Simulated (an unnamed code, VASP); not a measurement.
# Cross-check of BP between VASP and the unnamed code, part 2 of 2

Aim: how closely do two programs agree when they are given the same cell, functional and k mesh? The cell is taken from a series of runs on this material, whose earlier steps may have relaxed, scaled, displaced or heated it; both programs get it as it stands.

VASP 6.6.1 and the unnamed code.

So far: Set-up; the unnamed code: zone-centre phonons, PBE, pair 1; VASP: zone-centre phonons, PBE, pair 1; Side by side.

### Step 5. VASP: zone-centre phonons, PBE, pair 2

Level of this step: PBE; plane waves and PAW (B, P) (VASP).

Second derivatives magnify differences that forces hide, and they need a tight electronic threshold. The cell compared in this pair holds 22.97 Å³, against 22.79 Å³ for the pair before.

File INCAR:

```
SYSTEM = BP
PREC = Accurate
ENCUT = 500
EDIFF = 1E-08
NELM = 120
ISMEAR = 0
SIGMA = 0.01
LREAL = .FALSE.
ALGO = Normal
GGA = PE
NBANDS = 10
LORBIT = 11
LWAVE = .FALSE.
LCHARG = .FALSE.
ISIF = 2
IBRION = 8
LASPH = .TRUE.
GGA_COMPAT = .FALSE.
EFERMI = MIDGAP
KPAR = 2
```

File POSCAR:

```
BP
1.0
   -0.0346536253      2.2405359283      2.2885725090
    2.2405359283     -0.0346536253      2.2885725090
    2.2058823030      2.2058823030      0.0000000000
B P
1 1
Direct
    0.0013628009      0.0013628009      0.9986371991
    0.7486371991      0.7486371991      0.7513628009
```

File KPOINTS:

```
Automatic mesh
0
Gamma
12 12 12
0 0 0
```

The projector-augmented-wave data sets are B and P (PBE family, release 64).

Command:

```sh
$ mpirun -np 2 vasp_std
```

Numbers of over 12 decimals in the logs are rounded to 6 here.

Output:

```text
[... set-up lines as in an earlier step ...]
 entering main loop
       N       E                     dE             d eps       ncg     rms          rms(c)
DAV:   1     0.903409307688E+01    0.90341E+01   -0.39733E+03  5608   0.704E+02
DAV:   2    -0.131123303422E+02   -0.22146E+02   -0.21014E+02  7936   0.110E+02
DAV:   3    -0.136478203694E+02   -0.53549E+00   -0.53419E+00  6912   0.159E+01
DAV:   4    -0.136499145374E+02   -0.20942E-02   -0.20939E-02  6932   0.111E+00
[...]
DAV:  13    -0.129049663998E+02    0.20510E-07   -0.10221E-07  7400   0.230E-03    0.325E-03
DAV:  14    -0.129049664732E+02   -0.73440E-07   -0.18184E-08  5970   0.938E-04    0.388E-04
DAV:  15    -0.129049664719E+02    0.13522E-08   -0.14723E-09  3184   0.264E-04
   1 F= -.12904966E+02 E0= -.12904966E+02  d E =0.000000E+00
 Linear response reoptimize wavefunctions to high precision
DAV:   1    -0.129049664729E+02   -0.10970E-08   -0.28494E-10  3938   0.109E-04
DAV:   2    -0.129049664729E+02    0.93223E-11   -0.95347E-12  2958   0.244E-05
 Linear response DOF=           4
 Linear response progress:
[...]
RMM:   9    -0.408201637113E-01    0.39459E-07    0.13820E-08 30400   0.434E-05    0.176E-05
RMM:  10    -0.408201835039E-01   -0.19793E-07    0.40239E-08 31574   0.124E-05    0.102E-05
RMM:  11    -0.408201820818E-01    0.14221E-08    0.19706E-08 28421   0.651E-06    0.308E-07
 first order change of Fermi-energy   0.23908E-04
 force on displaced ion       2 direction 1 : -19.659  -0.738   0.000
 Linear response progress:
  Degree of freedom:   4/  4
       N       E                     dE             d eps       ncg     rms          rms(c)
RMM:   1    -0.434514422175E-01   -0.43451E-01    0.65373E-03 12932   0.142E+00
RMM:   2    -0.409266002031E-01    0.25248E-02   -0.86668E-04  8681   0.220E-01    0.151E-01
RMM:   3    -0.409644269775E-01   -0.37827E-04   -0.29530E-05  9217   0.396E-02    0.861E-02
RMM:   4    -0.412546796725E-01   -0.29025E-03   -0.25661E-05  9086   0.391E-02    0.945E-03
[...]
RMM:   9    -0.412172244515E-01   -0.31904E-07    0.48060E-09  9989   0.431E-05    0.406E-05
RMM:  10    -0.412171819874E-01    0.42464E-07    0.55260E-09  9986   0.123E-05    0.733E-06
RMM:  11    -0.412171877763E-01   -0.57889E-08   -0.67066E-09  9222   0.672E-06    0.419E-07
 first order change of Fermi-energy  -0.39824E+01
 force on displaced ion       2 direction 3 :   0.000   0.000 -19.636
 Linear response finished
```

Hardware: 2 MPI ranks of Intel Xeon Platinum 8259CL at 2.50GHz (Skylake/Cascade Lake), shared host.

From OUTCAR (step 5):

```text
  Total        0.8459940      0.8459940     -0.0332223      0.8787189      0.0000000      0.0000000
  in kB       59.0042434     59.0042434     -2.3171041     61.2866575      0.0000000      0.0000000
  external PRESSURE =      38.5637942 kB  Pullay stress =       0.0000000 kB

 POSITION                                       TOTAL-FORCE (eV/Angst)
 -----------------------------------------------------------------------------------
      2.20588      2.20588      0.00624         0.000000      0.000000     -0.001114
      3.30882      3.30882      3.42662        -0.000000     -0.000000      0.001114
 -----------------------------------------------------------------------------------
    total drift:                                0.000000      0.000000     -0.000063

[... 1 part as in an earlier step ...]

[... 1 further part left out ...]
```

### Step 6. The unnamed code: zone-centre phonons, PBE, pair 2

The same cell, functional and mesh now go to the unnamed code, which takes its cutoff from its data sets.

The cell is taken from a series of runs on this material, whose earlier steps may have relaxed, scaled, displaced or heated it; both programs get it as it stands.

File input.yaml:

```yaml
crystal:
  lattice:
    - [-0.0346536253, 2.2405359283, 2.288572509]
    - [2.2405359283, -0.0346536253, 2.288572509]
    - [2.205882303, 2.205882303, 0.0]
  atoms:
    - { symbol: B, position: [0.0013628009, 0.0013628009, -0.0013628009] }
    - { symbol: P, position: [0.7486371991, 0.7486371991, 0.7513628009] }
kpoints:
  mp_grid: { grid: [12, 12, 12] }
hamiltonian:
  xc: pbe
  pseudopotentials: { kind: paw, paw: { folder: soft_1 } }
scf:
  occupations: { method: fixed }
output:
  eigenvalues: true
phonons:
  method: dfpt
```

Command:

```sh
$ dft run input.yaml --threads 4 --pin off --max-ram 10240MiB --backend cpu --events-out ev --progress --plain --runs-dir out
```

Output:

```text
[...]
Crystal: 2 atoms, lattice volume = 22.972 Å³
Basis set: ecut = 420 eV, 443 PW (Γ), exchange–correlation on 48×48×48 points (8 copies of the dense FFT grid, shifted against one another)
Bands: 8, of which v1, the nominal top of the filled ones, is band 4 counted from 1 (3 counted from 0)
Symmetry: 4 space group operations
k-points: 476 of 1728 (irreducible under 2 space group operations, time reversal used)
[...]
SCF converged after 8 iterations
Free energy (F): -912.421957 eV
[...]
Internal energy: -912.421957 eV  (E = F + TS)
E sigma→0 (E₀):  -912.421957 eV
Fermi energy:    9.707447 eV
[...]
--- Band table (eV; the first three rows and the last of 476) ---
[...]
ASR residual: 1.002e-4 → 0.000e0 eV/Å²; symmetrization residual: 3.963e-7 eV/Å²
  ASR residual per site (eV/Å²): 1.00e-4 2.04e-5
  Γ frequencies (cm⁻¹): 0.00 0.00 0.00 802.56 817.68 833.19
[...]
```

Run time: 7.7 s. Hardware: 4 threads of Arm Neoverse V2, shared host; peak memory 0.51 GiB.

### Step 7. Differences

Both answers:

| quantity | unnamed code | VASP | difference |
| --- | --- | --- | --- |
| optical mode 1 (cm⁻¹) | 802.6 | 801.3 | +0.16 % |
| optical mode 2 (cm⁻¹) | 817.7 | 816.3 | +0.17 % |
| optical mode 3 (cm⁻¹) | 833.2 | 831.9 | +0.15 % |

Modes are paired by rising frequency, not by their patterns, so a pair may set unlike modes beside each other; they are those without the splitting of longitudinal modes.

### Step 8. The unnamed code: zone-centre phonons, PBE, pair 3

Second derivatives magnify differences that forces hide, and they need a tight electronic threshold. The cell compared in this pair holds 23.16 Å³, against 22.97 Å³ for the pair before.

The cell is taken from a series of runs on this material, whose earlier steps may have relaxed, scaled, displaced or heated it; both programs get it as it stands.

input.yaml, the sections that differ from step 6:

```yaml
crystal:
  lattice:
    - [-0.0231103606, 2.2517337183, 2.2837497509]
    - [2.2517337183, -0.0231103606, 2.2837497509]
    - [2.2286233577, 2.2286233577, 0.0]
  atoms:
    - { symbol: B, position: [0.0008881515, 0.0008881515, -0.0008881515] }
    - { symbol: P, position: [0.7491118485, 0.7491118485, 0.7508881515] }
# kpoints, hamiltonian, scf, output, phonons: as in step 6
```

Output:

```text
[...]
Crystal: 2 atoms, lattice volume = 23.156 Å³
Basis set: ecut = 420 eV, 451 PW (Γ), exchange–correlation on 48×48×48 points (8 copies of the dense FFT grid, shifted against one another)
Bands: 8, of which v1, the nominal top of the filled ones, is band 4 counted from 1 (3 counted from 0)
Symmetry: 4 space group operations
k-points: 476 of 1728 (irreducible under 2 space group operations, time reversal used)
[...]
SCF converged after 8 iterations
Free energy (F): -912.436822 eV
[...]
Internal energy: -912.436822 eV  (E = F + TS)
E sigma→0 (E₀):  -912.436822 eV
Fermi energy:    9.511717 eV
[...]
--- Band table (eV; the first three rows and the last of 476) ---
[...]
ASR residual: 1.012e-4 → 0.000e0 eV/Å²; symmetrization residual: 4.456e-7 eV/Å²
  ASR residual per site (eV/Å²): 1.01e-4 3.32e-5
  Γ frequencies (cm⁻¹): 0.00 0.00 0.00 801.40 811.45 822.63
[...]
```

The job ended after 7.7 s (4 threads of Arm Neoverse V2, shared host; peak memory 0.51 GiB).

### Step 9. VASP: zone-centre phonons, PBE, pair 3

The same cell, functional and mesh now go to VASP, with its own data sets.

INCAR is that of step 5.

File POSCAR:

```
BP
1.0
   -0.0231103606      2.2517337183      2.2837497509
    2.2517337183     -0.0231103606      2.2837497509
    2.2286233577      2.2286233577      0.0000000000
B P
1 1
Direct
    0.0008881515      0.0008881515      0.9991118485
    0.7491118485      0.7491118485      0.7508881515
```

KPOINTS is that of step 5.

Command:

```sh
$ mpirun -np 2 vasp_std
```

Output:

```text
[... set-up lines as in an earlier step ...]
 entering main loop
       N       E                     dE             d eps       ncg     rms          rms(c)
DAV:   1     0.858190755247E+01    0.85819E+01   -0.39599E+03  5600   0.700E+02
DAV:   2    -0.130887625054E+02   -0.21671E+02   -0.20486E+02  7952   0.109E+02
DAV:   3    -0.136442716331E+02   -0.55551E+00   -0.55399E+00  6806   0.159E+01
DAV:   4    -0.136466338440E+02   -0.23622E-02   -0.23619E-02  6864   0.117E+00
[...]
DAV:  13    -0.129196719868E+02    0.39372E-07   -0.89138E-08  7244   0.217E-03    0.368E-03
DAV:  14    -0.129196720593E+02   -0.72534E-07   -0.21152E-08  6040   0.956E-04    0.315E-04
DAV:  15    -0.129196720521E+02    0.72602E-08   -0.17825E-09  3182   0.278E-04
   1 F= -.12919672E+02 E0= -.12919672E+02  d E =0.000000E+00
 Linear response reoptimize wavefunctions to high precision
DAV:   1    -0.129196720537E+02   -0.15830E-08   -0.36993E-10  3910   0.114E-04
DAV:   2    -0.129196720537E+02   -0.77307E-11   -0.12479E-11  2982   0.272E-05
 Linear response DOF=           4
 Linear response progress:
[...]
RMM:   9    -0.408925486362E-01    0.36554E-07   -0.19005E-09 30430   0.412E-05    0.169E-05
RMM:  10    -0.408925709670E-01   -0.22331E-07   -0.84172E-09 31526   0.112E-05    0.100E-05
RMM:  11    -0.408925680867E-01    0.28803E-08   -0.75213E-09 28665   0.508E-06    0.303E-07
 first order change of Fermi-energy   0.25973E-04
 force on displaced ion       2 direction 1 : -19.374  -0.508   0.000
 Linear response progress:
  Degree of freedom:   4/  4
       N       E                     dE             d eps       ncg     rms          rms(c)
RMM:   1    -0.433942623319E-01   -0.43394E-01    0.64949E-03 12937   0.142E+00
RMM:   2    -0.408678395333E-01    0.25264E-02   -0.86416E-04  8687   0.219E-01    0.149E-01
RMM:   3    -0.408978462951E-01   -0.30007E-04   -0.26592E-05  9224   0.383E-02    0.851E-02
RMM:   4    -0.411803132185E-01   -0.28247E-03   -0.24264E-05  9059   0.387E-02    0.898E-03
[...]
RMM:   9    -0.411387055848E-01   -0.48576E-07    0.12704E-09  9969   0.449E-05    0.418E-05
RMM:  10    -0.411386582236E-01    0.47361E-07    0.31358E-09  9940   0.128E-05    0.645E-06
RMM:  11    -0.411386659061E-01   -0.76825E-08   -0.12693E-08  9289   0.607E-06    0.491E-07
 first order change of Fermi-energy  -0.39418E+01
 force on displaced ion       2 direction 3 :  -0.000  -0.000 -19.339
 Linear response finished
```

From OUTCAR (step 9):

```text
  Total        0.5430341      0.5430341     -0.0312961      0.5744279      0.0000000      0.0000000
  in kB       37.5725671     37.5725671     -2.1653785     39.7447090      0.0000000      0.0000000
  external PRESSURE =      24.3265853 kB  Pullay stress =       0.0000000 kB

 POSITION                                       TOTAL-FORCE (eV/Angst)
 -----------------------------------------------------------------------------------
      2.22862      2.22862      0.00406         0.000000      0.000000     -0.001238
      3.34294      3.34294      3.42157         0.000000      0.000000      0.001238
 -----------------------------------------------------------------------------------
    total drift:                                0.000000      0.000000     -0.000042

[... 1 part as in an earlier step ...]

[... 1 further part left out ...]
```

### Step 10. Comparison

The two programs side by side:

| quantity | unnamed code | VASP | difference |
| --- | --- | --- | --- |
| optical mode 1 (cm⁻¹) | 801.4 | 800.1 | +0.16 % |
| optical mode 2 (cm⁻¹) | 811.5 | 810.1 | +0.17 % |
| optical mode 3 (cm⁻¹) | 822.6 | 821.4 | +0.15 % |

Modes are paired by rising frequency, not by their patterns, so a pair may set unlike modes beside each other; they are those without the splitting of longitudinal modes.

### Step 11. Outcome

| Property | Result |
| --- | --- |
| r.m.s. difference of the optical zone-centre modes, each program's sorted by frequency (zone-centre phonons, PBE, pair 1) | 1.3 cm⁻¹ |
| r.m.s. difference of the optical zone-centre modes, each program's sorted by frequency (zone-centre phonons, PBE, pair 2) | 1.3 cm⁻¹ |
| r.m.s. difference of the optical zone-centre modes, each program's sorted by frequency (zone-centre phonons, PBE, pair 3) | 1.3 cm⁻¹ |

The r.m.s. difference of the optical zone-centre modes, each program's sorted by frequency is 1.3 cm⁻¹ (zone-centre phonons, PBE, pair 1). 1 further pair of this series is not shown here. How closely two codes agree says nothing of how well the functional describes the real material.

[Lines on the potential files, build, host, timing and source positions are cut from VASP's logs without a mark.]

[Logs are printed without paths, hosts, clocks, repeated set-up lines and the standing remarks that a program may print on its own settings, such as how far it seeks lower states.]

[Hosts, paths, dates, database ids (printed as entryN), source tags and the programs' standing remarks are cut or masked in the printed files.]

[VASP runs that did not converge can be left out without a line of their own.]
